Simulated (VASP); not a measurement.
# Ca$_{2}$Ge in VASP 6.6.1, single-point calculation

INCAR

```
SIGMA = 0.02
ISMEAR = -1
LREAL = .FALSE.
IBRION = -1
LCHARG = .FALSE.
NSW = 0
ISIF = 2
EDIFF = 1E-7
GGA = PE
LASPH = .TRUE.
ENCUT = 520
NBANDS = 18
LWAVE = .FALSE.
NELM = 120
PREC = Accurate
```

KPOINTS

```
KPOINTS created by Atomic Simulation Environment
0
Gamma
6 6 6
0 0 0
```

POSCAR

```
Ca Ge
 1.0000000000000000
     0.0000000000000000    3.7162372344999999    3.5520666498000000
     3.7162372344999999    0.0000000000000000    3.5520666498000000
     3.7162372344999999    3.7162372344999999    0.0000000000000000
 Ca  Ge
   2   1
Cartesian
  5.5743558517500000  5.5743558517500000  5.3280999746999989
  1.8581186172499999  1.8581186172499999  1.7760333249000000
  0.0000000000000000  0.0000000000000000  0.0000000000000000
```

The recommended PBE PAW datasets give the neutral cell 34 valence electrons.

Command

```
mpirun -np 1 vasp_std
```

Predict the outcome of this run.

It converged. Results: gap between bands v and c on the k mesh 0.51 eV; least direct gap on the k mesh 0.51 eV; pressure -1.5 GPa. Band v is the last that the valence electrons fill when counted band by band, and c is the next.

OSZICAR

```
N       E                     dE             d eps       ncg     rms          rms(c)
DAV:   1     0.347482305967E+03    0.34748E+03   -0.17828E+04  1106   0.291E+03
DAV:   2     0.260482817438E+02   -0.32143E+03   -0.31990E+03  1130   0.659E+02
DAV:   3    -0.700628440447E+01   -0.33055E+02   -0.32557E+02  1444   0.173E+02
DAV:   4    -0.105748909611E+02   -0.35686E+01   -0.35640E+01  1922   0.409E+01
DAV:   5    -0.107081467760E+02   -0.13326E+00   -0.13319E+00  1492   0.744E+00    0.544E+00
DAV:   6    -0.102005707669E+02    0.50758E+00   -0.14021E+00  1418   0.623E+00    0.294E+00
DAV:   7    -0.101285450125E+02    0.72026E-01   -0.54216E-01  1478   0.477E+00    0.714E-01
DAV:   8    -0.101305016057E+02   -0.19566E-02   -0.58294E-02  1398   0.425E+00    0.182E-01
DAV:   9    -0.101310409809E+02   -0.53938E-03   -0.10899E-02  1444   0.124E+00    0.134E-01
DAV:  10    -0.101310296714E+02    0.11309E-04   -0.16580E-03  1444   0.315E-01    0.341E-02
DAV:  11    -0.101310478521E+02   -0.18181E-04   -0.15526E-04  1488   0.984E-02    0.112E-02
DAV:  12    -0.101310483182E+02   -0.46610E-06   -0.15404E-05  1518   0.571E-02    0.367E-03
DAV:  13    -0.101310495918E+02   -0.12736E-05   -0.47315E-06  1820   0.199E-02    0.356E-03
DAV:  14    -0.101310487907E+02    0.80107E-06   -0.70272E-07  1072   0.102E-02    0.888E-04
DAV:  15    -0.101310490097E+02   -0.21902E-06   -0.39848E-08   644   0.230E-03    0.103E-04
DAV:  16    -0.101310490451E+02   -0.35367E-07   -0.12158E-08   634   0.133E-03
   1 F= -.10131049E+02 E0= -.10131049E+02  d E =-.632395E-07
```

On sound settings PBE gives a gap of 0.51 eV on its mesh and a pressure of -1.5 GPa for the intended cell.

Time and hardware: the VASP run behind this (3 atoms in its input) took 65 s (wall time) on one MPI rank of Intel Xeon Platinum 8488C. The host was shared with other jobs.
